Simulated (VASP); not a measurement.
# CeO2: what each functional gives, and what it costs, part 5 of 7

How does the gap of CeO2 depend on the functional? LASPH is on for some levels and off for others; the table marks which. The start is a cell from a database of measured crystal structures.

VASP 6.6.1, plane waves and PAW; the level of theory is named at each step.

Still holding for the runs below: Spin-orbit coupling is off here; with elements this heavy it splits and shifts levels by tenths of an eV or more.

So far, least gap on mesh and path (eV): step 2 (bands, level LDA) 1.91; step 6 (bands, level TB-mBJ) 2.09; step 7 (bands, level AM05) 1.95; step 8 (bands, level SCAN) 2.25; step 10 (bands, level HSE06) 3.61.

### 11. Bands with PBE0

This step: PBE0, spin-polarised from a ferromagnetic start (one magnetic atom a cell); plane waves and PAW (Ce, O) (VASP 6.6.1).

PBE0 keeps a quarter of exact exchange at all ranges; it tends to overshoot small gaps.

Contents of INCAR:

```
SYSTEM = CeO2
PREC = Accurate
ENCUT = 520
EDIFF = 1E-06
NELM = 100
ISMEAR = 0
SIGMA = 0.02
LREAL = .FALSE.
ALGO = Normal
LHFCALC = .TRUE.
AEXX = 0.25
GGA = PE
LASPH = .TRUE.
NBANDS = 19
ISPIN = 2
MAGMOM = 1 0 0
LMAXMIX = 6
PRECFOCK = Fast
HFRCUT = -1
LORBIT = 11
LWAVE = .FALSE.
LCHARG = .FALSE.
KPAR = 4
```

Contents of POSCAR:

```
CeO2
1.0
    0.0000000000      2.7036500000      2.7036500000
    2.7036500000      0.0000000000      2.7036500000
    2.7036500000      2.7036500000      0.0000000000
Ce O
1 2
Direct
    0.0000000000      0.0000000000      0.0000000000
    0.2500000000      0.2500000000      0.2500000000
    0.7500000000      0.7500000000      0.7500000000
```

Contents of KPOINTS:

```
Automatic mesh
0
Gamma
5 5 5
0 0 0
```

Contents of KPOINTS_OPT:

```
Line mode
6
Line-mode
Reciprocal
  0.00000000   0.00000000   0.00000000 GAMMA
  0.50000000   0.00000000   0.50000000 X

  0.50000000   0.00000000   0.50000000 X
  0.50000000   0.25000000   0.75000000 W

  0.50000000   0.25000000   0.75000000 W
  0.37500000   0.37500000   0.75000000 K

  0.37500000   0.37500000   0.75000000 K
  0.00000000   0.00000000   0.00000000 GAMMA

  0.00000000   0.00000000   0.00000000 GAMMA
  0.50000000   0.50000000   0.50000000 L

  0.50000000   0.50000000   0.50000000 L
  0.62500000   0.25000000   0.62500000 U

  0.62500000   0.25000000   0.62500000 U
  0.50000000   0.25000000   0.75000000 W

  0.50000000   0.25000000   0.75000000 W
  0.50000000   0.50000000   0.50000000 L

  0.50000000   0.50000000   0.50000000 L
  0.37500000   0.37500000   0.75000000 K

  0.62500000   0.25000000   0.62500000 U
  0.50000000   0.00000000   0.50000000 X
```

The projector-augmented-wave data sets are Ce and O (PBE family, release 64).

Launch:

```console
$ mpirun -np 4 vasp_std
```

Numbers of over 12 decimals in the logs are rounded to 6 here.

The program printed:

```text
[banner, memory and clock lines left out]
running    4 mpi-ranks, on    1 nodes
[...]
LDA part: xc-table for (Slater+PW92), standard interpolation
 found WAVECAR, reading the header
 POSCAR, INCAR and KPOINTS ok, starting setup
[...]
HFRCUT set to (new)   10.565765
 reading WAVECAR
 the WAVECAR file was read successfully
 initial charge from wavefunction
 entering main loop
       N       E                     dE             d eps       ncg     rms          rms(c)
DAV:   1    -0.343751977880E+02   -0.34375E+02   -0.17711E+00   952   0.286E+01    0.801E+00
DAV:   2    -0.339822020856E+02    0.39300E+00   -0.99335E-01   840   0.121E+01    0.224E+00
DAV:   3    -0.340482344957E+02   -0.66032E-01   -0.22506E-01  1136   0.592E+00    0.122E+00
DAV:   4    -0.340229502521E+02    0.25284E-01   -0.11503E-01  1024   0.399E+00    0.600E-01
[...]
DAV:   9    -0.340294449830E+02   -0.11861E-04   -0.44097E-05   904   0.685E-02    0.531E-02
DAV:  10    -0.340294448182E+02    0.16480E-06   -0.46266E-05  1114   0.818E-02    0.233E-02
DAV:  11    -0.340294453362E+02   -0.51794E-06   -0.44393E-06   776   0.296E-02
   1 F= -.34029445E+02 E0= -.34029445E+02  d E =-.138173E-26  mag=     0.0000
 Start KPOINTS_OPT (optional k-point list driver)
k-point batch [1-10\60]
       N       E                     dE             ncg
DAV:   1     0.928790996965E+03   -0.54563E+04      784
DAV:   2    -0.107214148873E+04   -0.20009E+04      833
DAV:   3    -0.156664574436E+04   -0.49450E+03      980
DAV:   4    -0.162031678920E+04   -0.53671E+02     1012
[...]
DAV:   9    -0.162237637755E+04   -0.20247E-04      919
DAV:  10    -0.162237637884E+04   -0.12823E-05      670
DAV:  11    -0.162237637897E+04   -0.13370E-06      519
[...]
k-point batch [51-60\60]
       N       E                     dE             ncg
DAV:   1     0.956889931229E+03   -0.78916E+04      768
DAV:   2    -0.103203431427E+04   -0.19889E+04      823
DAV:   3    -0.153353478251E+04   -0.50150E+03      999
DAV:   4    -0.159900509627E+04   -0.65470E+02      984
[...]
DAV:   9    -0.160129881634E+04   -0.21226E-04      892
DAV:  10    -0.160129881799E+04   -0.16448E-05      709
DAV:  11    -0.160129881816E+04   -0.17411E-06      493
```

The job ended after 52 min (4 MPI ranks of AMD EPYC 7R43, shared host; peak memory 0.79 GiB).

From OUTCAR (step 11):

```text
 POSITION                                       TOTAL-FORCE (eV/Angst)
 -----------------------------------------------------------------------------------
      0.00000      0.00000      0.00000        -0.000000      0.000000      0.000000
      1.35183      1.35183      1.35183        -0.000000     -0.000000     -0.000000
      4.05548      4.05548      4.05548         0.000000     -0.000000      0.000000
 -----------------------------------------------------------------------------------
    total drift:                               -0.000001     -0.000000      0.000001

  FREE ENERGIE OF THE ION-ELECTRON SYSTEM (eV)
  ---------------------------------------------------
  free  energy   TOTEN  =       -34.0294453362 eV

  energy  without entropy=      -34.0294453362  energy(sigma->0) =      -34.02944534

 magnetization (x)
# of ion       s       p       d       f       tot
--------------------------------------------------
    1        0.000   0.000   0.000   0.000   0.000
    2       -0.000  -0.000   0.000   0.000  -0.000
    3       -0.000  -0.000   0.000   0.000  -0.000
--------------------------------------------------
tot         -0.000  -0.000   0.000   0.000   0.000

[... 2 parts as in an earlier step ...]

[... 1 further part left out ...]
[key lines of the parts left out:]
E-fermi :   4.2132
```

Both spin channels agree. The electronic bands at the labelled points (eV, zero at the valence-band top; v1 is the highest filled band, c1 the lowest empty one):

```
          point     v4     v3     v2     v1    c1    c2    c3    c4
              Γ  -4.34  -0.60  -0.60  -0.60  4.87  4.89  4.89  4.89
0.40 of the way  -3.18  -2.11  -0.32  -0.32  4.73  4.89  4.89  4.94
              X  -1.37  -0.88  -0.88  -0.62  4.53  4.59  4.59  4.79
0.40 of the way  -1.34  -0.96  -0.86  -0.64  4.55  4.60  4.60  4.79
              W  -1.19  -1.19  -0.75  -0.75  4.46  4.66  4.66  4.94
0.40 of the way  -1.35  -1.28  -0.76  -0.56  4.47  4.65  4.68  4.86
              K  -1.58  -1.47  -0.78  -0.36  4.49  4.64  4.71  4.78
0.60 of the way  -2.98  -1.38  -1.11  -0.24  4.73  4.83  4.90  4.93
              Γ  -4.34  -0.60  -0.60  -0.60  4.87  4.89  4.89  4.89
0.40 of the way  -3.32  -0.95  -0.76  -0.76  4.82  4.82  4.89  4.90
              L  -1.44  -1.35  -0.86  -0.86  4.36  4.67  4.67  4.90
0.40 of the way  -2.11  -1.30  -0.96  -0.34  4.40  4.67  4.72  4.89
              U  -1.58  -1.47  -0.78  -0.36  4.49  4.64  4.71  4.78
0.60 of the way  -1.35  -1.28  -0.76  -0.56  4.47  4.65  4.68  4.86
              W  -1.19  -1.19  -0.75  -0.75  4.46  4.66  4.66  4.94
0.40 of the way  -2.22  -1.16  -0.97  -0.24  4.45  4.66  4.75  4.86
              L  -1.44  -1.35  -0.86  -0.86  4.36  4.67  4.67  4.90
0.40 of the way  -2.11  -1.30  -0.96  -0.34  4.40  4.67  4.72  4.89
              K  -1.58  -1.47  -0.78  -0.36  4.49  4.64  4.71  4.78
      jump to U  -1.58  -1.47  -0.78  -0.36  4.49  4.64  4.71  4.78
0.40 of the way  -1.41  -1.16  -0.71  -0.61  4.54  4.61  4.61  4.78
              X  -1.37  -0.88  -0.88  -0.62  4.53  4.59  4.59  4.79
```

Of the projections kept (Ce, O), the largest for each band there; the rest of the weight can lie on other orbitals:

```
point      v4      v3      v2      v1       c1       c2       c3       c4
    Γ  O 0.72  O 0.76  O 0.76  O 0.76  Ce 0.99  Ce 1.00  Ce 1.00  Ce 1.00
    X  O 0.75  O 0.84  O 0.84  O 0.74  Ce 1.00  Ce 1.00  Ce 1.00  Ce 1.00
    W  O 0.78  O 0.78  O 0.84  O 0.75  Ce 1.00  Ce 1.00  Ce 1.00  Ce 0.96
    K  O 0.80  O 0.75  O 0.75  O 0.85  Ce 1.00  Ce 1.00  Ce 0.98  Ce 0.99
    Γ  O 0.72  O 0.76  O 0.76  O 0.76  Ce 0.99  Ce 1.00  Ce 1.00  Ce 1.00
    L  O 0.74  O 0.91  O 0.76  O 0.76  Ce 1.00  Ce 1.00  Ce 1.00  Ce 1.00
```

The gap is 4.36 eV, indirect. Against LDA that is +2.45 eV; this run took 43 times the core time, on fewer points of the path.

### 12. Bands with HSEsol

This step: HSEsol, spin-polarised from a ferromagnetic start (one magnetic atom a cell); plane waves and PAW (Ce, O) (VASP 6.6.1).

HSEsol is the screened hybrid built on PBEsol.

INCAR, as its differences from that of step 11:

```diff
@@ -11,3 +11,4 @@
 AEXX = 0.25
-GGA = PE
+GGA = PS
+HFSCREEN = 0.2
 LASPH = .TRUE.
@@ -18,3 +19,2 @@
 PRECFOCK = Fast
-HFRCUT = -1
 LORBIT = 11
```

POSCAR is that of step 11.

KPOINTS is that of step 11.

KPOINTS_OPT is that of step 11.

Launch:

```console
$ mpirun -np 4 vasp_std
```

The program printed:

```text
[banner, memory and clock lines left out]
running    4 mpi-ranks, on    1 nodes
[...]
[... a notice as in an earlier step ...]

 LDA part: xc-table for (Slater+PW92), standard interpolation
 found WAVECAR, reading the header
 POSCAR, INCAR and KPOINTS ok, starting setup
[...]
reading WAVECAR
 the WAVECAR file was read successfully
 initial charge from wavefunction
 entering main loop
       N       E                     dE             d eps       ncg     rms          rms(c)
DAV:   1    -0.336062301827E+02   -0.33606E+02   -0.18611E+00   936   0.274E+01    0.875E+00
DAV:   2    -0.332207199631E+02    0.38551E+00   -0.11014E+00   872   0.134E+01    0.194E+00
DAV:   3    -0.332594971349E+02   -0.38777E-01   -0.10665E-01  1134   0.339E+00    0.976E-01
DAV:   4    -0.332474397625E+02    0.12057E-01   -0.10307E-01  1016   0.336E+00    0.757E-01
[...]
DAV:   8    -0.332487246383E+02   -0.37328E-04   -0.57496E-05  1018   0.672E-02    0.664E-02
DAV:   9    -0.332487171193E+02    0.75190E-05   -0.52034E-05  1096   0.874E-02    0.294E-02
DAV:  10    -0.332487172713E+02   -0.15201E-06   -0.65089E-06   862   0.360E-02
   1 F= -.33248717E+02 E0= -.33248717E+02  d E =-.663323E-14  mag=     0.0000
 Start KPOINTS_OPT (optional k-point list driver)
k-point batch [1-10\60]
       N       E                     dE             ncg
DAV:   1     0.907269927472E+03   -0.54778E+04      784
DAV:   2    -0.101986978878E+04   -0.19271E+04      832
DAV:   3    -0.149301650168E+04   -0.47315E+03      924
DAV:   4    -0.154830391584E+04   -0.55287E+02     1066
[...]
DAV:   9    -0.155088210454E+04   -0.20699E-04      916
DAV:  10    -0.155088210593E+04   -0.13896E-05      725
DAV:  11    -0.155088210607E+04   -0.14279E-06      494
[...]
k-point batch [51-60\60]
       N       E                     dE             ncg
DAV:   1     0.932690006523E+03   -0.79158E+04      768
DAV:   2    -0.987779064749E+03   -0.19205E+04      839
DAV:   3    -0.146409382377E+04   -0.47631E+03      966
DAV:   4    -0.152694166971E+04   -0.62848E+02      973
[...]
DAV:   9    -0.152994593893E+04   -0.28956E-04      889
DAV:  10    -0.152994594074E+04   -0.18127E-05      677
DAV:  11    -0.152994594092E+04   -0.18277E-06      491
```

The job ended after 60 min (4 MPI ranks; peak memory 1.2 GiB; 4 h of CPU time).

Parts of OUTCAR (step 12):

```text
 POSITION                                       TOTAL-FORCE (eV/Angst)
 -----------------------------------------------------------------------------------
      0.00000      0.00000      0.00000        -0.000000      0.000000      0.000000
      1.35183      1.35183      1.35183        -0.000000     -0.000000     -0.000000
      4.05548      4.05548      4.05548         0.000000      0.000000      0.000000
 -----------------------------------------------------------------------------------
    total drift:                               -0.000001     -0.000000      0.000003

  FREE ENERGIE OF THE ION-ELECTRON SYSTEM (eV)
  ---------------------------------------------------
  free  energy   TOTEN  =       -33.2487172713 eV

  energy  without entropy=      -33.2487172713  energy(sigma->0) =      -33.24871727

 magnetization (x)
# of ion       s       p       d       f       tot
--------------------------------------------------
    1       -0.000   0.000   0.000  -0.000  -0.000
    2        0.000   0.000   0.000   0.000   0.000
    3        0.000   0.000   0.000   0.000   0.000
--------------------------------------------------
tot         -0.000   0.000   0.000  -0.000  -0.000

[... 2 parts as in an earlier step ...]

[... 1 further part left out ...]
[key lines of the parts left out:]
E-fermi :   4.4374
```

Both spin channels agree. The electronic bands at the labelled points (eV, zero at the valence-band top; v1 is the highest filled band, c1 the lowest empty one):

```
          point     v4     v3     v2     v1    c1    c2    c3    c4
              Γ  -4.36  -0.60  -0.60  -0.60  4.13  4.13  4.13  4.13
0.40 of the way  -3.19  -2.13  -0.32  -0.32  3.98  4.14  4.14  4.21
              X  -1.38  -0.89  -0.89  -0.61  3.77  3.84  3.84  4.05
0.40 of the way  -1.35  -0.96  -0.86  -0.64  3.80  3.84  3.86  4.04
              W  -1.20  -1.20  -0.75  -0.74  3.71  3.92  3.92  4.19
0.40 of the way  -1.36  -1.29  -0.76  -0.56  3.72  3.90  3.94  4.11
              K  -1.58  -1.48  -0.78  -0.36  3.74  3.89  3.96  4.03
0.60 of the way  -2.99  -1.40  -1.12  -0.24  3.98  4.08  4.15  4.20
              Γ  -4.36  -0.60  -0.60  -0.60  4.13  4.13  4.13  4.13
0.40 of the way  -3.33  -0.96  -0.77  -0.77  4.06  4.06  4.14  4.16
              L  -1.45  -1.36  -0.86  -0.86  3.61  3.93  3.93  4.14
0.40 of the way  -2.12  -1.31  -0.97  -0.35  3.65  3.92  3.97  4.13
              U  -1.58  -1.48  -0.78  -0.36  3.74  3.89  3.96  4.03
0.60 of the way  -1.36  -1.29  -0.76  -0.56  3.72  3.90  3.94  4.11
              W  -1.20  -1.20  -0.75  -0.74  3.71  3.92  3.92  4.19
0.40 of the way  -2.23  -1.16  -0.97  -0.25  3.70  3.91  4.01  4.11
              L  -1.45  -1.36  -0.86  -0.86  3.61  3.93  3.93  4.14
0.40 of the way  -2.12  -1.31  -0.97  -0.35  3.65  3.92  3.97  4.13
              K  -1.58  -1.48  -0.78  -0.36  3.74  3.89  3.96  4.03
      jump to U  -1.58  -1.48  -0.78  -0.36  3.74  3.89  3.96  4.03
0.40 of the way  -1.42  -1.16  -0.72  -0.61  3.79  3.85  3.86  4.04
              X  -1.38  -0.89  -0.89  -0.61  3.77  3.84  3.84  4.05
```

Of the projections kept (Ce, O), the largest for each band there; the rest of the weight can lie on other orbitals:

```
point      v4      v3      v2      v1       c1       c2       c3       c4
    Γ  O 0.71  O 0.76  O 0.76  O 0.76  Ce 0.99  Ce 1.00  Ce 1.00  Ce 1.00
    X  O 0.75  O 0.84  O 0.84  O 0.74  Ce 1.00  Ce 1.00  Ce 1.00  Ce 1.00
    W  O 0.78  O 0.78  O 0.84  O 0.75  Ce 0.99  Ce 1.00  Ce 1.00  Ce 0.96
    K  O 0.80  O 0.74  O 0.75  O 0.85  Ce 1.00  Ce 1.00  Ce 0.98  Ce 0.99
    Γ  O 0.71  O 0.76  O 0.76  O 0.76  Ce 0.99  Ce 1.00  Ce 1.00  Ce 1.00
    L  O 0.74  O 0.91  O 0.76  O 0.76  Ce 1.00  Ce 1.00  Ce 1.00  Ce 1.00
```

The gap is 3.61 eV, indirect. Against LDA that is +1.70 eV; this run took 50 times the core time, on fewer points of the path.

(Part 5 of 7 ends here.)

[Lines on the potential files, build, host, timing and source positions are cut from VASP's logs without a mark.]

[Logs are printed without paths, hosts, clocks, repeated set-up lines and the standing remarks that a program may print on its own settings, such as how far it seeks lower states.]

[Hosts, paths, dates, database ids (printed as entryN), source tags and the programs' standing remarks are cut or masked in the printed files.]

[A measured line is paired with the nearest computed mode of its activity, which favours agreement.]

[In band tables of VASP the shares of atoms and orbitals are scaled to a sum of 1 inside the atoms' spheres.]
